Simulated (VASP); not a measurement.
# A vacancy on the C site in a supercell of ZrC, part 2 of 4

How easily does a vacancy on the C site form in ZrC? The host is relaxed first, then a supercell is run with and without the defect. The start is a cell from a database of measured crystal structures.

VASP 6.6.1, plane waves and PAW; the level of theory is named at each step.

So far. Step 2 (The host at zero pressure): The run ended after 3 ionic steps, 0.055 eV below its first step, once forces and stress met EDIFFG = -0.02. Step 3 (Relax the host again, on a new basis): The start already met the threshold, so nothing moved.

The database entry behind the starting cell differs from later determinations by our own check (an axis about 0.7 % long against later determinations), so it need not match the best structure at ambient conditions.

## Step 4: The perfect supercell

Level of this step: LDA; plane waves and PAW (Zr_sv, C) (VASP).

System of this step: ZrC. It takes space group Fm-3m (No. 225, cubic). The conventional cell has a = 4.646 Å, b = 4.646 Å, c = 4.646 Å, α = 90.00°, β = 90.00°, γ = 90.00°. Nearest to Zr lie 6 C at 2.32 Å. C has 6 Zr at 2.32 Å nearest. Farther neighbours are not listed.

The same cell, mesh and cutoff without the defect give the energy to subtract and, in a gapped host, the band edges to count from, so that most errors cancel.

Input file INCAR:

```
SYSTEM = ZrC
PREC = Normal
ENCUT = 400
EDIFF = 1E-05
NELM = 120
ISMEAR = 1
SIGMA = 0.2
LREAL = Auto
ALGO = Fast
GGA = CA
NBANDS = 120
LASPH = .TRUE.
LORBIT = 11
LWAVE = .FALSE.
LCHARG = .FALSE.
KPAR = 4
```

Input file POSCAR:

```
ZrC
1.0
    0.0000000000      4.6463737464      4.6463737464
    4.6463737464      0.0000000000      4.6463737464
    6.9695606196      6.9695606196      0.0000000000
Zr C
12 12
Direct
    0.2500000000      0.2500000000      0.1666666667
    0.2500000000      0.2500000000      0.5000000000
    0.2500000000      0.2500000000      0.8333333333
    0.2500000000      0.7500000000      0.1666666667
    0.2500000000      0.7500000000      0.5000000000
    0.2500000000      0.7500000000      0.8333333333
    0.7500000000      0.2500000000      0.1666666667
    0.7500000000      0.2500000000      0.5000000000
    0.7500000000      0.2500000000      0.8333333333
    0.7500000000      0.7500000000      0.1666666667
    0.7500000000      0.7500000000      0.5000000000
    0.7500000000      0.7500000000      0.8333333333
    0.0000000000      0.0000000000      0.0000000000
    0.0000000000      0.0000000000      0.3333333333
    0.0000000000      0.0000000000      0.6666666667
    0.0000000000      0.5000000000      0.0000000000
    0.0000000000      0.5000000000      0.3333333333
    0.0000000000      0.5000000000      0.6666666667
    0.5000000000      0.0000000000      0.0000000000
    0.5000000000      0.0000000000      0.3333333333
    0.5000000000      0.0000000000      0.6666666667
    0.5000000000      0.5000000000      0.0000000000
    0.5000000000      0.5000000000      0.3333333333
    0.5000000000      0.5000000000      0.6666666667
```

Input file KPOINTS:

```
Automatic mesh
0
Gamma
4 4 3
0 0 0
```

The projector-augmented-wave data sets are Zr_sv and C (LDA family, release 64).

On the command line:

```bash
$ mpirun -np 4 vasp_std
```

Log:

```text
[banner, memory and clock lines left out]
running    4 mpi-ranks, on    1 nodes
 distrk:  each k-point on    1 cores,    4 groups
 distr:  one band on    1 cores,    1 groups

 POSCAR found type information on POSCAR ZrC
 POSCAR found :  2 types and      24 ions
 LDA part: xc-table for (Slater(with rela. corr.)+CA(PZ))
 , standard interpolation
|                                                                             |
|           W    W    AA    RRRRR   N    N  II  N    N   GGGG   !!!           |
|           W    W   A  A   R    R  NN   N  II  NN   N  G    G  !!!           |
|           W    W  A    A  R    R  N N  N  II  N N  N  G       !!!           |
|           W WW W  AAAAAA  RRRRR   N  N N  II  N  N N  G  GGG   !            |
|           WW  WW  A    A  R   R   N   NN  II  N   NN  G    G                |
|           W    W  A    A  R    R  N    N  II  N    N   GGGG   !!!           |
|                                                                             |
|     Your reciprocal lattice and k-lattice belong to different lattice       |
|     classes:                                                                |
|                                                                             |
|        The reciprocal lattice is body-centered orthorhombic,                |
|        whereas your k-lattice is base-centered monoclinic.                  |
|                                                                             |
|     Results are often still useful ...                                      |
|                                                                             |

 POSCAR, INCAR and KPOINTS ok, starting setup
 FFT: planning ... GRIDC
 FFT: planning ... GRID_SOFT
 FFT: planning ... GRID
 WAVECAR not read
 entering main loop
       N       E                     dE             d eps       ncg     rms          rms(c)
DAV:   1     0.160513886312E+04    0.16051E+04   -0.87079E+04  4080   0.134E+03
DAV:   2    -0.115514888691E+03   -0.17207E+04   -0.16490E+04  4624   0.430E+02
DAV:   3    -0.283947386048E+03   -0.16843E+03   -0.16495E+03  6240   0.107E+02
DAV:   4    -0.295667841466E+03   -0.11720E+02   -0.11702E+02  5872   0.249E+01
DAV:   5    -0.296376694889E+03   -0.70885E+00   -0.70877E+00  5752   0.541E+00    0.761E+01
RMM:   6    -0.254199554324E+03    0.42177E+02   -0.20412E+02  4821   0.263E+01    0.351E+01
RMM:   7    -0.255103556593E+03   -0.90400E+00   -0.23473E+01  5680   0.106E+01    0.160E+01
RMM:   8    -0.255212664630E+03   -0.10911E+00   -0.44272E+00  6178   0.413E+00    0.168E+00
RMM:   9    -0.255375173982E+03   -0.16251E+00   -0.21714E+00  6789   0.219E+00    0.157E+00
RMM:  10    -0.255378429243E+03   -0.32553E-02   -0.58284E-01  5655   0.170E+00    0.615E-01
RMM:  11    -0.255393637735E+03   -0.15208E-01   -0.23832E-01  6304   0.899E-01    0.598E-01
RMM:  12    -0.255400386634E+03   -0.67489E-02   -0.70437E-02  7230   0.461E-01    0.582E-01
RMM:  13    -0.255403203492E+03   -0.28169E-02   -0.26561E-02  7475   0.263E-01    0.883E-01
RMM:  14    -0.255401531206E+03    0.16723E-02   -0.89012E-03  6819   0.296E-01    0.384E-01
WARNING in EDDRMM: call to ZHEGV failed, returncode =   6  3     67
RMM:  15    -0.255401349814E+03    0.18139E-03   -0.50531E-03  7013   0.198E-01    0.111E-01
WARNING in EDDRMM: call to ZHEGV failed, returncode =   6  3     68
RMM:  16    -0.255401415966E+03   -0.66152E-04   -0.15267E-03  7167   0.869E-02    0.662E-02
WARNING in EDDRMM: call to ZHEGV failed, returncode =   6  3     50
RMM:  17    -0.255401464017E+03   -0.48051E-04   -0.59285E-04  6694   0.452E-02    0.750E-02
RMM:  18    -0.255401499647E+03   -0.35630E-04   -0.35772E-04  6465   0.344E-02    0.810E-02
WARNING in EDDRMM: call to ZHEGV failed, returncode =   6  3     70
RMM:  19    -0.255401510711E+03   -0.11064E-04   -0.23336E-04  5653   0.358E-02    0.194E-02
WARNING in EDDRMM: call to ZHEGV failed, returncode =   6  3     63
WARNING in EDDRMM: call to ZHEGV failed, returncode =   6  3     27
WARNING in EDDRMM: call to ZHEGV failed, returncode =   6  3     61
RMM:  20    -0.255401522394E+03   -0.11683E-04   -0.13477E-04  4313   0.199E-02    0.636E-03
RMM:  21    -0.255401532176E+03   -0.97824E-05   -0.11327E-04  4120   0.156E-02    0.419E-03
RMM:  22    -0.255401537671E+03   -0.54943E-05   -0.70545E-05  3481   0.116E-02
   1 F= -.25540154E+03 E0= -.25539928E+03  d E =-.677131E-02
```

Elapsed: 2 min, on 4 MPI ranks of AMD EPYC 7R43, shared host; peak memory 1.3 GiB.

From OUTCAR (step 4):

```text
  LATTYP: Found a face centered orthorhombic cell.
 ALAT       =     6.5709647680
 B/A-ratio  =     1.7320508076
 C/A-ratio  =     2.4494897428

 Subroutine GETGRP returns: Found  4 space group operations
 (whereof  4 operations were pure point group operations)

The static configuration has the point symmetry C_2h.

 Found     17 irreducible k-points:

   k-points           NKPTS =     17   k-points in BZ     NKDIM =     17   number of bands    NBANDS=    120

   dimension x,y,z NGX =    32 NGY =   32 NGZ =   48
   dimension x,y,z NGXF=    64 NGYF=   64 NGZF=   96

   ENCUT  =  400.0 eV  29.40 Ry    5.42 a.u.  10.72 10.72 16.07*2*pi/ulx,y,z

   NELECT =     192.0000    total number of electrons

 E-fermi :   9.8084

 k-point     1 :       0.0000    0.0000    0.0000
  band No.  band energies     occupation
    ...
     88       7.9332      2.00000
     89       8.8510      2.00000
     90       8.8510      2.00000
     91       8.8510      2.00000
     92       8.8510      2.00000
     93       9.9697      0.01669
     94       9.9710      0.01339
     95      10.5460     -0.00000
     96      10.5460     -0.00000
     97      10.5460     -0.00000
    ...

 k-point     2 :       0.2500    0.0000    0.0000
  band No.  band energies     occupation
    ...
     93       9.2549      2.00065
     94       9.4289      2.02197
     95       9.4326      2.02317
     96       9.5912      2.06378
     97       9.7470      1.49377
     98      10.2515     -0.00750
     99      11.3431     -0.00000
    100      11.3673     -0.00000
    101      11.4216     -0.00000
    102      11.4329     -0.00000
    ...

  Total       -2.0617373     -2.0617373     -2.1776064      0.0149478      0.4388223      0.4388223
  in kB      -10.9769132    -10.9769132    -11.5938130      0.0795838      2.3363375      2.3363377
  external PRESSURE =     -11.1825464 kB  Pullay stress =       0.0000000 kB

  energy-cutoff  :      400.00
  volume of cell :      300.93
      direct lattice vectors                 reciprocal lattice vectors
     0.000000000  4.646373746  4.646373746    -0.107610801  0.107610801  0.107610801
     4.646373746  0.000000000  4.646373746     0.107610801 -0.107610801  0.107610801
     6.969560620  6.969560620  0.000000000     0.071740534  0.071740534 -0.071740534

 POSITION                                       TOTAL-FORCE (eV/Angst)
 -----------------------------------------------------------------------------------
      2.32319      2.32319      2.32319         0.000000     -0.000000     -0.000000
      4.64637      4.64637      2.32319         0.000000      0.000000     -0.000000
      6.96956      6.96956      2.32319         0.000000     -0.000000      0.000000
      4.64637      2.32319      4.64637         0.000000     -0.000000     -0.000000
      6.96956      4.64637      4.64637         0.000000      0.000000     -0.000000
      9.29275      6.96956      4.64637        -0.000000     -0.000000      0.000000
      2.32319      4.64637      4.64637         0.000000      0.000000     -0.000000
      4.64637      6.96956      4.64637         0.000000     -0.000000     -0.000000
      6.96956      9.29275      4.64637        -0.000000     -0.000000     -0.000000
      4.64637      4.64637      6.96956        -0.000000      0.000000     -0.000000
      6.96956      6.96956      6.96956         0.000000      0.000000     -0.000000
      9.29275      9.29275      6.96956        -0.000000      0.000000      0.000000
      0.00000      0.00000      0.00000        -0.000000      0.000000      0.000000
      2.32319      2.32319      0.00000        -0.000000     -0.000000      0.000000
      4.64637      4.64637      0.00000        -0.000000     -0.000000      0.000000
      2.32319      0.00000      2.32319        -0.000000      0.000000      0.000000
      4.64637      2.32319      2.32319        -0.000000     -0.000000      0.000000
      6.96956      4.64637      2.32319        -0.000000     -0.000000      0.000000
      0.00000      2.32319      2.32319        -0.000000     -0.000000      0.000000
      2.32319      4.64637      2.32319        -0.000000     -0.000000      0.000000
      4.64637      6.96956      2.32319        -0.000000      0.000000      0.000000
      2.32319      2.32319      4.64637        -0.000000     -0.000000      0.000000
      4.64637      4.64637      4.64637        -0.000000      0.000000      0.000000
      6.96956      6.96956      4.64637        -0.000000     -0.000000      0.000000
 -----------------------------------------------------------------------------------
    total drift:                               -0.000000      0.000000     -0.000000

  FREE ENERGIE OF THE ION-ELECTRON SYSTEM (eV)
  ---------------------------------------------------
  free  energy   TOTEN  =      -255.4015376706 eV

  energy  without entropy=     -255.3947663602  energy(sigma->0) =     -255.39928057

 total charge
# of ion       s       p       d       tot
------------------------------------------
    1        2.184   6.053   1.700   9.936
    2        2.184   6.053   1.700   9.936
    3        2.184   6.053   1.700   9.936
    4        2.184   6.053   1.700   9.936
    5        2.184   6.053   1.700   9.936
    6        2.184   6.053   1.700   9.936
    7        2.184   6.053   1.700   9.936
    8        2.184   6.053   1.700   9.936
    9        2.184   6.053   1.700   9.936
   10        2.184   6.053   1.700   9.936
   11        2.184   6.053   1.700   9.936
   12        2.184   6.053   1.700   9.936
   13        0.883   1.496   0.000   2.379
   14        0.883   1.496   0.000   2.379
   15        0.883   1.496   0.000   2.379
   16        0.883   1.496   0.000   2.379
   17        0.883   1.496   0.000   2.379
   18        0.883   1.496   0.000   2.379
   19        0.883   1.496   0.000   2.379
   20        0.883   1.496   0.000   2.379
   21        0.883   1.496   0.000   2.379
   22        0.883   1.496   0.000   2.379
   23        0.883   1.496   0.000   2.379
   24        0.883   1.496   0.000   2.379
--------------------------------------------------
tot         36.810  90.585  20.396 147.792

[... 7 further parts left out ...]
```

This step gave:

| Property | Result |
| --- | --- |
| electronic cycles | 22 |
| electrons | 192 |
| free energy (TOTEN) | -255.4015 eV |
| energy at zero smearing | -255.3993 eV |
| Fermi energy | 9.808 eV |

At this cutoff and mesh the cell shows a pressure of -1.1 GPa, where the relaxation had removed it: an error of the smaller basis, which host and defect cells share.

The host is treated as a metal, as its relaxation found a gap under 0.3 eV or none, and only the neutral defect is run.

## Step 5: Reference C

This step: LDA; plane waves and PAW (C) (VASP 6.6.1).

System of this step: C. Symmetry: Fd-3m, No. 227, cubic system. The conventional cell has a = 3.570 Å, b = 3.570 Å, c = 3.570 Å, α = 90.00°, β = 90.00°, γ = 90.00°. C has 4 C at 1.55 Å nearest.

The reference for C is its crystal, relaxed at the cutoff of the large cell.

Input file INCAR:

```
SYSTEM = C
PREC = Normal
ENCUT = 400
EDIFF = 1E-05
NELM = 120
ISMEAR = 0
SIGMA = 0.1
LREAL = Auto
ALGO = Fast
GGA = CA
NBANDS = 10
LORBIT = 11
LWAVE = .FALSE.
LCHARG = .FALSE.
KPAR = 4
IBRION = 2
NSW = 25
ISIF = 3
EDIFFG = -0.02
POTIM = 0.4
```

Input file POSCAR:

```
C
1.0
    0.0000000000      1.7850000000      1.7850000000
    1.7850000000      0.0000000000      1.7850000000
    1.7850000000      1.7850000000      0.0000000000
C
2
Direct
    0.0000000000      0.0000000000      0.0000000000
    0.2500000000      0.2500000000      0.2500000000
```

Input file KPOINTS:

```
Automatic mesh
0
Gamma
13 13 13
0 0 0
```

The projector-augmented-wave data sets are C (LDA family, release 64).

On the command line:

```bash
$ mpirun -np 4 vasp_std
```

Log:

```text
[banner, memory and clock lines left out]
running    4 mpi-ranks, on    1 nodes
 distrk:  each k-point on    1 cores,    4 groups
 distr:  one band on    1 cores,    1 groups

 POSCAR found type information on POSCAR C
 POSCAR found :  1 types and       2 ions
|                                                                             |
|               ----> ADVICE to this user running VASP <----                  |
|                                                                             |
|     You have a (more or less) 'small supercell' and for smaller cells       |
|     it is recommended to use the reciprocal-space projection scheme!        |
|     The real-space optimization is not efficient for small cells and it     |
|     is also less accurate ...                                               |
|     Therefore, set LREAL=.FALSE. in the INCAR file.                         |
|                                                                             |

 LDA part: xc-table for (Slater(with rela. corr.)+CA(PZ))
 , standard interpolation
 POSCAR, INCAR and KPOINTS ok, starting setup
 FFT: planning ... GRIDC
 FFT: planning ... GRID_SOFT
 FFT: planning ... GRID
 WAVECAR not read
 entering main loop
       N       E                     dE             d eps       ncg     rms          rms(c)
DAV:   1    -0.565815332068E+01   -0.56582E+01   -0.41785E+03  1754   0.634E+02
DAV:   2    -0.207598899604E+02   -0.15102E+02   -0.14408E+02  2300   0.107E+02
DAV:   3    -0.210342991256E+02   -0.27441E+00   -0.27397E+00  1968   0.114E+01
DAV:   4    -0.210348117743E+02   -0.51265E-03   -0.51263E-03  1812   0.586E-01
DAV:   5    -0.210348123305E+02   -0.55621E-06   -0.55667E-06  1912   0.187E-02    0.572E+00
RMM:   6    -0.204525944329E+02    0.58222E+00   -0.22838E-01  1680   0.346E+00    0.333E+00
RMM:   7    -0.202478716814E+02    0.20472E+00   -0.31897E-01  1680   0.425E+00    0.720E-01
RMM:   8    -0.202480277668E+02   -0.15609E-03   -0.98159E-03  1680   0.998E-01    0.953E-02
RMM:   9    -0.202480124088E+02    0.15358E-04   -0.11953E-03  1680   0.314E-01    0.291E-02
RMM:  10    -0.202480275676E+02   -0.15159E-04   -0.11202E-04  1670   0.895E-02    0.302E-02
RMM:  11    -0.202480106022E+02    0.16965E-04   -0.26232E-05  1558   0.416E-02    0.883E-04
RMM:  12    -0.202480107836E+02   -0.18140E-06   -0.19366E-06  1215   0.141E-02
   1 F= -.20248011E+02 E0= -.20248011E+02  d E =-.202480E+02
 curvature:   0.00 expect dE= 0.000E+00 dE for cont linesearch  0.000E+00
 trial: gam= 0.00000 g(F)=  0.199E-43 g(S)=  0.830E-01 ort = 0.000E+00 (trialstep = 0.100E+01)
 search vector abs. value=  0.830E-01
 bond charge predicted
       N       E                     dE             d eps       ncg     rms          rms(c)
DAV:   1    -0.202715200741E+02   -0.23509E-01   -0.13139E+00  1848   0.998E+00    0.105E+00
RMM:   2    -0.202546274739E+02    0.16893E-01   -0.14274E-02  1680   0.106E+00    0.580E-01
RMM:   3    -0.202479663439E+02    0.66611E-02   -0.80415E-03  1680   0.702E-01    0.527E-02
RMM:   4    -0.202479618042E+02    0.45397E-05   -0.33997E-04  1679   0.198E-01    0.533E-02
RMM:   5    -0.202479416612E+02    0.20143E-04   -0.84947E-06  1280   0.329E-02    0.106E-02
RMM:   6    -0.202479395999E+02    0.20613E-05   -0.80177E-07  1196   0.865E-03
   2 F= -.20247940E+02 E0= -.20247940E+02  d E =0.711837E-04
 trial-energy change:    0.000071  1 .order    0.000936   -0.082979    0.084851
 step:   0.5022(harm=  0.4944)  dis= 0.00000  next Energy=   -20.268954 (dE=-0.209E-01)
 bond charge predicted
       N       E                     dE             d eps       ncg     rms          rms(c)
DAV:   1    -0.202750982381E+02   -0.27157E-01   -0.32052E-01  1780   0.483E+00    0.518E-01
RMM:   2    -0.202709354605E+02    0.41628E-02   -0.33707E-03  1680   0.510E-01    0.285E-01
RMM:   3    -0.202692942788E+02    0.16412E-02   -0.19874E-03  1680   0.345E-01    0.230E-02
RMM:   4    -0.202692929464E+02    0.13324E-05   -0.84489E-05  1664   0.978E-02
   3 F= -.20269293E+02 E0= -.20269293E+02  d E =-.212822E-01
 curvature:  -0.25 expect dE=-0.127E-05 dE for cont linesearch -0.127E-05
 trial: gam=-0.00781 g(F)=  0.562E-44 g(S)=  0.514E-05 ort = 0.653E-03 (trialstep = 0.900E+00)
 search vector abs. value=  0.419E-09
 reached required accuracy - stopping structural energy minimisation
```

The job ended after 2.4 s (4 MPI ranks; peak memory 0.26 GiB).

From OUTCAR (step 5):

```text
   k-points           NKPTS =     84   k-points in BZ     NKDIM =     84   number of bands    NBANDS=     10

   ENCUT  =  400.0 eV  29.40 Ry    5.42 a.u.   4.12  4.12  4.12*2*pi/ulx,y,z

   NELECT =       8.0000    total number of electrons

 E-fermi :  10.6858

 k-point     1 :       0.0000    0.0000    0.0000
  band No.  band energies     occupation
      1     -11.5533      2.00000
      2      10.2183      2.00000
      3      10.2194      2.00000
      4      10.2194      2.00000
      5      15.8510      0.00000
      6      15.8527      0.00000
      7      15.8527      0.00000
      8      24.4994      0.00000
      9      29.6362      0.00000
    ...

  Total       -0.0094240     -0.0094240     -0.0094240      0.0000000      0.0000000      0.0000000
  in kB       -1.3746900     -1.3746900     -1.3746900      0.0000000      0.0000000      0.0000000
  external PRESSURE =      -1.3746900 kB  Pullay stress =       0.0000000 kB

 POSITION                                       TOTAL-FORCE (eV/Angst)
 -----------------------------------------------------------------------------------
      0.00000      0.00000      0.00000        -0.000000     -0.000000     -0.000000
      0.88215      0.88215      0.88215         0.000000      0.000000      0.000000
 -----------------------------------------------------------------------------------
    total drift:                                0.000000      0.000000      0.000000

  FREE ENERGIE OF THE ION-ELECTRON SYSTEM (eV)
  ---------------------------------------------------
  free  energy   TOTEN  =       -20.2692929464 eV

  energy  without entropy=      -20.2692929464  energy(sigma->0) =      -20.26929295

[... 1 part as in an earlier step ...]

[... 15 further parts left out ...]
```

The gap is read on the k-mesh alone, so it is an upper bound where the band edges lie off the mesh.

Step by step:

```csv
step,energy less that of the first step (eV),largest force (eV/Å),pressure (GPa),volume (Å³)
1,0.0000,0.0000,-16.86,11.37
2,0.0001,0.0000,18.50,10.60
3,-0.0213,0.0000,-0.14,10.98
```

```csv
"conventional cell, symmetrised",before,after,change
a (Å),3.570,3.529,-1.2 %
b (Å),3.570,3.529,-1.2 %
c (Å),3.570,3.529,-1.2 %
volume (Å³/atom),5.69,5.49,-3.4 %
```

Final coordinates:

```xyz
2
Lattice="0.0000 1.7643 1.7643 1.7643 0.0000 1.7643 1.7643 1.7643 0.0000" Properties=species:S:1:pos:R:3 pbc="T T T"
C     0.0000    0.0000    0.0000
C     0.8821    0.8821    0.8821
```

This step gave:

```
electrons                      : 8
free energy (TOTEN)            : -20.27 eV
Fermi energy                   : 10.69 eV
metallic                       : no
gap on the k-mesh              : 4.168 eV
least direct gap on the k-mesh : 5.632 eV
```

The run ended after 3 ionic steps, 0.021 eV below its first step, once forces and stress met EDIFFG = -0.02.

Energy at zero smearing: -20.26929 eV.

(Part 2 of 4 ends here.)

[Lines on the potential files, build, host, timing and source positions are cut from VASP's logs without a mark.]

[Logs are printed without paths, hosts, clocks, repeated set-up lines and the standing remarks that a program may print on its own settings, such as how far it seeks lower states.]

[Hosts, paths, dates, database ids (printed as entryN), source tags and the programs' standing remarks are cut or masked in the printed files.]

[Runs that stopped without an error message from VASP are left out.]

[In band tables of VASP the shares of atoms and orbitals are scaled to a sum of 1 inside the atoms' spheres.]
